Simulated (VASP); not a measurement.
# Ta2O5 (Pm) in VASP: single point with r2SCAN

Aim: the single point of Ta2O5 with r2SCAN.

Program: VASP 6.6.1. These are calculated values, not measurements. Logs are shortened: lines on timing, memory, paths and dates and some standing lists are left out, and cuts for length are marked.

### Step 1. The cell of the first run

It takes space group Pm (No. 6, monoclinic). The conventional cell has a = 3.666 Å, b = 3.857 Å, c = 6.456 Å, α = 90.00°, β = 90.00°, γ = 90.00°. Within 2.6 Å of Ta (site symmetry m) lie 6 O at 1.93 to 2.24 Å. Within 2.4 Å of Ta (site symmetry m) lie 6 O at 1.83 to 2.07 Å. O (site symmetry m) has 2 Ta at 1.93 Å within 2.6 Å. O (site symmetry m) has 3 Ta at 2.07 to 2.20 Å and 1 O at 2.32 Å within 2.7 Å. O (site symmetry m) has 2 Ta at 1.93 Å within 2.6 Å. O (site symmetry m) has 2 Ta at 1.83 Å within 2.4 Å. O (site symmetry m) has 3 Ta at 2.07 to 2.24 Å and 1 O at 2.32 Å within 2.7 Å.

### Step 2. Single point, r2SCAN (atom 1 (Ta) moved +0.075 Å towards its neighbour atom 4 (O) at 2.169 Å)

Input file POSCAR:

```
Ta2O5
1.0
    3.6656528721      0.0000000000      0.0000000000
    0.0000000000      3.8573466781      0.0000000000
    0.0000000000      0.0000000000      6.4561877307
Ta O
2 5
Direct
    0.4827113131      0.0000000000      0.5062124185
    0.0000000000      0.0000000000      0.0000000000
    0.5000000000      0.5000000000      0.5000000000
    0.0000000000      0.0000000000      0.6796671575
    0.0000000000      0.5000000000      0.0000000000
    0.5000000000      0.0000000000      0.0000000000
    0.0000000000      0.0000000000      0.3203328425
```

Input file INCAR.step1:

```
SYSTEM = Ta2O5
ALGO = Normal ; EDIFF = 1E-4
ENCUT = 520 ; GGA = PE
ISMEAR = 0 ; LASPH = .TRUE.
LCHARG = .FALSE. ; LREAL = .FALSE.
LWAVE = .TRUE. ; NBANDS = 35
NELM = 80 ; PREC = Accurate
SIGMA = 0.05
```

Input file INCAR.step2:

```
SYSTEM = Ta2O5
ALGO = Normal ; EDIFF = 1E-7
ENCUT = 520 ; ISIF = 2
ISMEAR = 0 ; ISTART = 1
LASPH = .TRUE. ; LCHARG = .FALSE.
LMIXTAU = .TRUE. ; LREAL = .FALSE.
LWAVE = .FALSE. ; METAGGA = R2SCAN
NBANDS = 35 ; NELM = 80
PREC = Accurate ; SIGMA = 0.05
```

Input file KPOINTS:

```
k-points
0
G
  8 8 4
  0 0 0
```

Potentials or basis: VASP PAW PBE potentials, release 64 (Ta_pv, O).

The run is started by

```sh
$ cat potpaw_PBE.64/Ta_pv/POTCAR potpaw_PBE.64/O/POTCAR > POTCAR
$ cp INCAR.step1 INCAR
$ mpirun -np 1 vasp_std > vasp.out
$ cp INCAR.step2 INCAR
$ mpirun -np 1 vasp_std > vasp.out
```

OUTCAR:

```text
SYSTEM = Ta2O5
   EDIFF = 1E-7
   ENCUT = 520
   ISIF = 2
   ISMEAR = 0
   ISTART = 1
   LASPH = .TRUE.
   LREAL = .FALSE.
   METAGGA = R2SCAN
   NELM = 80
   PREC = Accurate

 ion  position               nearest neighbor table
   1  0.483  0.000  0.506-   3 1.93   3 1.93   4 2.09   7 2.14   4 2.20   7 2.24
   2  0.000  0.000  0.000-   6 1.83   6 1.83   5 1.93   5 1.93   4 2.07   7 2.07
   3  0.500  0.500  0.500-   1 1.93   1 1.93
   4  0.000  0.000  0.680-   2 2.07   1 2.09   1 2.20
   5  0.000  0.500  0.000-   2 1.93   2 1.93
   6  0.500  0.000  0.000-   2 1.83   2 1.83
   7  0.000  0.000  0.320-   2 2.07   1 2.14   1 2.24

  LATTYP: Found a simple orthorhombic cell.
 ALAT       =     3.6656528721
 B/A-ratio  =     1.0522945878
 C/A-ratio  =     1.7612654433

  Lattice vectors:

 A1 = (   3.6656528721,   0.0000000000,   0.0000000000)
 A2 = (   0.0000000000,   3.8573466781,   0.0000000000)
 A3 = (   0.0000000000,   0.0000000000,   6.4561877307)

Analysis of symmetry for initial positions (statically):
=====================================================================
 Subroutine PRICEL returns:
 Original cell was already a primitive cell.

 Routine SETGRP: Setting up the symmetry group for a
 simple orthorhombic supercell.

 Subroutine GETGRP returns: Found  2 space group operations
 (whereof  2 operations were pure point group operations)
 out of a pool of  8 trial point group operations.

The static configuration has the point symmetry C_1h.

Analysis of symmetry for dynamics (positions and initial velocities):
=====================================================================
 Subroutine PRICEL returns:
 Original cell was already a primitive cell.

 Routine SETGRP: Setting up the symmetry group for a
 simple orthorhombic supercell.

 Subroutine GETGRP returns: Found  2 space group operations
 (whereof  2 operations were pure point group operations)
 out of a pool of  8 trial point group operations.

The dynamic configuration has the point symmetry C_1h.

 Subroutine INISYM returns: Found  2 space group operations
 (whereof  2 operations are pure point group operations),
 and found     1 'primitive' translations

----------------------------------------------------------------------------------------

                                     Primitive cell

  volume of cell :      91.2885

  direct lattice vectors                    reciprocal lattice vectors
     3.665652872  0.000000000  0.000000000     0.272802700  0.000000000  0.000000000
     0.000000000  3.857346678  0.000000000     0.000000000  0.259245560  0.000000000
     0.000000000  0.000000000  6.456187731     0.000000000  0.000000000  0.154890168

  length of vectors
     3.665652872  3.857346678  6.456187731     0.272802700  0.259245560  0.154890168

  position of ions in fractional coordinates (direct lattice)
     0.482711313  0.000000000  0.506212418
     0.000000000  0.000000000  0.000000000
     0.500000000  0.500000000  0.500000000
     0.000000000  0.000000000  0.679667157
     0.000000000  0.500000000  0.000000000
     0.500000000  0.000000000  0.000000000
     0.000000000  0.000000000  0.320332843

  ion indices of the primitive-cell ions
   primitive index   ion index
                 1           1
                 2           2
                 3           3
                 4           4
                 5           5
                 6           6
                 7           7

----------------------------------------------------------------------------------------

 KPOINTS: k-points

Automatic generation of k-mesh.
 Grid dimensions read from file:
 generate k-points for:    8    8    4

 Generating k-lattice:

  Cartesian coordinates                     Fractional coordinates (reciprocal lattice)
     0.034100337  0.000000000  0.000000000     0.125000000  0.000000000  0.000000000
     0.000000000  0.032405695  0.000000000     0.000000000  0.125000000  0.000000000
     0.000000000  0.000000000  0.038722542     0.000000000  0.000000000  0.250000000

  Length of vectors
     0.034100337  0.032405695  0.038722542

  Shift w.r.t. Gamma in fractional coordinates (k-lattice)
     0.000000000  0.000000000  0.000000000

 Subroutine IBZKPT returns following result:
 ===========================================

 Found     90 irreducible k-points:

 Following reciprocal coordinates:
            Coordinates               Weight
  0.000000  0.000000  0.000000      1.000000
  0.125000  0.000000  0.000000      2.000000
  0.250000  0.000000  0.000000      2.000000
  0.375000  0.000000  0.000000      2.000000
  0.500000  0.000000  0.000000      1.000000
  0.000000  0.125000  0.000000      2.000000
[... 16 lines left out ...]
  0.250000  0.500000  0.000000      2.000000
  0.375000  0.500000  0.000000      2.000000
 [... further k-points ...]
   k-points           NKPTS =     90   k-points in BZ     NKDIM =     90   number of bands    NBANDS=     35
   number of dos      NEDOS =    301   number of ions     NIONS =      7
   total plane-waves  NPLWV =  40320
   dimension x,y,z NGX =    28 NGY =   30 NGZ =   48
   dimension x,y,z NGXF=    56 NGYF=   60 NGZF=   96
   ions per type =               2   5
   NGX,Y,Z   is equivalent  to a cutoff of  12.70, 12.93, 12.36 a.u.
   NGXF,Y,Z  is equivalent  to a cutoff of  25.40, 25.86, 24.72 a.u.
 SYSTEM =  Ta2O5
   PREC   = accura    normal or accurate (medium, high low for compatibility)
   ISTART =      1    job   : 0-new  1-cont  2-samecut
   ICHARG =      0    charge: 1-file 2-atom 10-const
   ISPIN  =      1    spin polarized calculation?
   LNONCOLLINEAR =      F non collinear calculations
   LSORBIT =      F    spin-orbit coupling
   LASPH  =      T    aspherical Exc in radial PAW
   ENCUT  =  520.0 eV  38.22 Ry    6.18 a.u.   6.82  7.17 12.00*2*pi/ulx,y,z
   NELM   =     80;   NELMIN=  2; NELMDL=  0     # of ELM steps
   EDIFF  = 0.1E-06   stopping-criterion for ELM
   LREAL  =      F    real-space projection
   EDIFFG = 0.1E-05   stopping-criterion for IOM
   NSW    =      0    number of steps for IOM
   IBRION =     -1    ionic relax: 0-MD 1-quasi-New 2-CG
   NFREE  =      0    steps in history (QN), initial steepest desc. (CG)
   ISIF   =      2    stress and relaxation
   ISYM   =      2    0-nonsym 1-usesym 2-fastsym
   POTIM  = 0.5000    time-step for ionic-motion
   TEBEG  =    0.0;   TEEND  =   0.0 temperature during run
   PSTRESS=    0.0 pullay stress
   NELECT =      52.0000    total number of electrons
   NUPDOWN=      -1.0000    fix difference up-down
   EMIN   =  10.00;   EMAX   =-10.00  energy-range for DOS
   EFERMI =   0.00;   METHOD = LEGACY
   ISMEAR =     0;   SIGMA  =   0.05  broadening in eV -4-tet -1-fermi 0-gaus
   EFERMI_NEDOS =   21; number of points for ismear=-14 and -15
   IALGO  =     38    algorithm
   IMIX   =      4    mixing-type and parameters
     AMIX     =   0.40;   BMIX     =  1.00
     AMIX_MAG =   1.60;   BMIX_MAG =  1.00
  volume/ion in A,a.u.               =      13.04        88.01
  Fermi-wavevector in a.u.,A,eV,Ry     =   1.357075  2.564500 25.057209  1.841653
  Thomas-Fermi vector in A             =   2.484024
   LORBIT       =      0    0 simple, 1 ext, 2 COOP (PROOUT), +10 PAW based schemes
   METAGGA = R2SCAN    functional components
   LHFCALC =     F    Hartree Fock is set to
   AEXX    =    0.0000 exact exchange contribution
   IVDW    =     0    specifies the selected vdW correction
   LEPSILON=     F    determine dielectric tensor
   LRPA    =     F    only Hartree local field effects (RPA)
 non-spin polarized calculation
 Gauss-broadening in eV      SIGMA  =   0.05
  energy-cutoff  :      520.00
  volume of cell :       91.29
 maximum number of plane-waves:      2494
 NGX is ok and might be reduce to    28
   NGX = 13   NGY = 15   NGZ = 25

 number of electron      52.0000007 magnetization

 Free energy of the ion-electron system (eV)
  ---------------------------------------------------
  ext. energy  EPLUGINS =         0.00000000
  ---------------------------------------------------
  free energy    TOTEN  =      -146.28901944 eV

  energy without entropy =     -146.28901944  energy(sigma->0) =     -146.28901944

 E-fermi :   2.3799     XC(G=0): -11.1146

 val. band max:        2.0607669985   @ k =   0.5000   0.5000   0.5000
 cond. band min:       2.7266667632   @ k =   0.5000   0.0000   0.0000
 fundamental gap:      0.6658997646
 Fermi energy:         2.3799483871

 k-point     1 :       0.0000    0.0000    0.0000
  band No.  band energies     occupation
      1     -35.9267      2.00000
      2     -35.6200      2.00000
      3     -35.5005      2.00000
      4     -33.5947      2.00000
      5     -33.4659      2.00000
      6     -33.2309      2.00000
[... 27 lines left out ...]
     34       8.5469      0.00000
     35       8.8938      0.00000

 k-point     2 :       0.1250    0.0000    0.0000
  band No.  band energies     occupation
      1     -35.9236      2.00000
      2     -35.6193      2.00000
      3     -35.5177      2.00000
      4     -33.6385      2.00000
      5     -33.4644      2.00000
      6     -33.2292      2.00000
[... 27 lines left out ...]
     34       8.3659      0.00000
     35       8.6418      0.00000

 k-point     3 :       0.2500    0.0000    0.0000
  band No.  band energies     occupation
      1     -35.9161      2.00000
      2     -35.6176      2.00000
      3     -35.5589      2.00000
      4     -33.7419      2.00000
      5     -33.4609      2.00000
      6     -33.2252      2.00000
[... 27 lines left out ...]
     34       7.7535      0.00000
     35       9.0045      0.00000

 k-point     4 :       0.3750    0.0000    0.0000
  band No.  band energies     occupation
      1     -35.9087      2.00000
      2     -35.6158      2.00000
      3     -35.5997      2.00000
      4     -33.8419      2.00000
      5     -33.4574      2.00000
      6     -33.2211      2.00000
[... 27 lines left out ...]
     34       8.2394      0.00000
     35       9.6446      0.00000

 k-point     5 :       0.5000    0.0000    0.0000
  band No.  band energies     occupation
      1     -35.9056      2.00000
      2     -35.6164      2.00000
      3     -35.6151      2.00000
      4     -33.8825      2.00000
      5     -33.4559      2.00000
      6     -33.2194      2.00000
[... 638 lines left out ...]
 k-point    22 :       0.1250    0.5000    0.0000
  band No.  band energies     occupation
      1     -35.9187      2.00000
      2     -35.7522      2.00000
      3     -35.5129      2.00000
      4     -33.6333      2.00000
      5     -33.4589      2.00000
      6     -33.3757      2.00000
[... 27 lines left out ...]
     34       8.3862      0.00000
     35      10.5128      0.00000

 k-point    23 :       0.2500    0.5000    0.0000
  band No.  band energies     occupation
      1     -35.9113      2.00000
      2     -35.7502      2.00000
      3     -35.5539      2.00000
      4     -33.7363      2.00000
      5     -33.4554      2.00000
      6     -33.3713      2.00000
[... 27 lines left out ...]
     34       9.0193      0.00000
     35      10.5162      0.00000

 k-point    24 :       0.3750    0.5000    0.0000
  band No.  band energies     occupation
      1     -35.9038      2.00000
      2     -35.7482      2.00000
      3     -35.5945      2.00000
      4     -33.8361      2.00000
      5     -33.4519      2.00000
      6     -33.3668      2.00000
[... 27 lines left out ...]
     34       9.9875      0.00000
     35      10.5318      0.00000

 [... further k-points ...]
[... 5 lines left out ...]
  --------------------------------------------------------------------------------------
  -------------------------------------------------------------------------------------
  Total        1.3044232      0.6675137      0.4144373      0.0000000      0.0000000     -0.1904296
  in kB       22.8935385     11.7153315      7.2736641      0.0000000      0.0000000     -3.3421729
  external PRESSURE =      13.9608447 kB  Pullay stress =       0.0000000 kB

 VOLUME and BASIS-vectors are now :
 -----------------------------------------------------------------------------
  energy-cutoff  :      520.00
  volume of cell :       91.29
      direct lattice vectors                 reciprocal lattice vectors
     3.665652872  0.000000000  0.000000000     0.272802700  0.000000000  0.000000000
     0.000000000  3.857346678  0.000000000     0.000000000  0.259245560  0.000000000
     0.000000000  0.000000000  6.456187731     0.000000000  0.000000000  0.154890168

 POSITION                                       TOTAL-FORCE (eV/Angst)
 -----------------------------------------------------------------------------------
      1.76945      0.00000      3.26820        -0.893120      0.000000     -0.283826
      0.00000      0.00000      0.00000         0.011792      0.000000      0.537527
      1.83283      1.92867      3.22809         0.107159      0.000000      0.079827
      0.00000      0.00000      4.38806         0.317120      0.000000     -0.001907
      0.00000      1.92867      0.00000        -0.000022      0.000000     -0.101293
      1.83283      0.00000      0.00000         0.028210      0.000000     -0.218238
      0.00000      0.00000      2.06813         0.428862      0.000000     -0.012090
 -----------------------------------------------------------------------------------
    total drift:                                0.000210      0.000000     -0.000317

  FREE ENERGIE OF THE ION-ELECTRON SYSTEM (eV)
  ---------------------------------------------------
  free  energy   TOTEN  =      -146.2890194373 eV

  energy  without entropy=     -146.2890194373  energy(sigma->0) =     -146.28901944
```

Wall time 6.6 min (1 thread of Intel Xeon 6975P-C (Granite Rapids), shared host); peak memory 0.36 GiB.

What came out:

| Property | Result |
| --- | --- |
| Free energy | -146.2890 eV |
| Pressure | 1.4 GPa |
| Largest force | 0.937 eV/Å |
| Band gap on the k mesh | 0.67 eV, indirect (least direct gap 0.93 eV) |

Forces in eV/Å, atoms in the order of the input:
```
Ta  -0.893  0.000 -0.284
Ta   0.012  0.000  0.538
O    0.107  0.000  0.080
O    0.317  0.000 -0.002
O    0.000  0.000 -0.101
O    0.028  0.000 -0.218
O    0.429  0.000 -0.012
```

Caveat: the cell differs from its parent crystal (atom 1 (Ta) moved +0.075 Å towards its neighbour atom 4 (O) at 2.169 Å); the PAW data sets were made with another functional, which shifts forces and pressure a little; spin-orbit coupling is left out, which moves the levels of the heavy elements. A k mesh can miss the band edges.
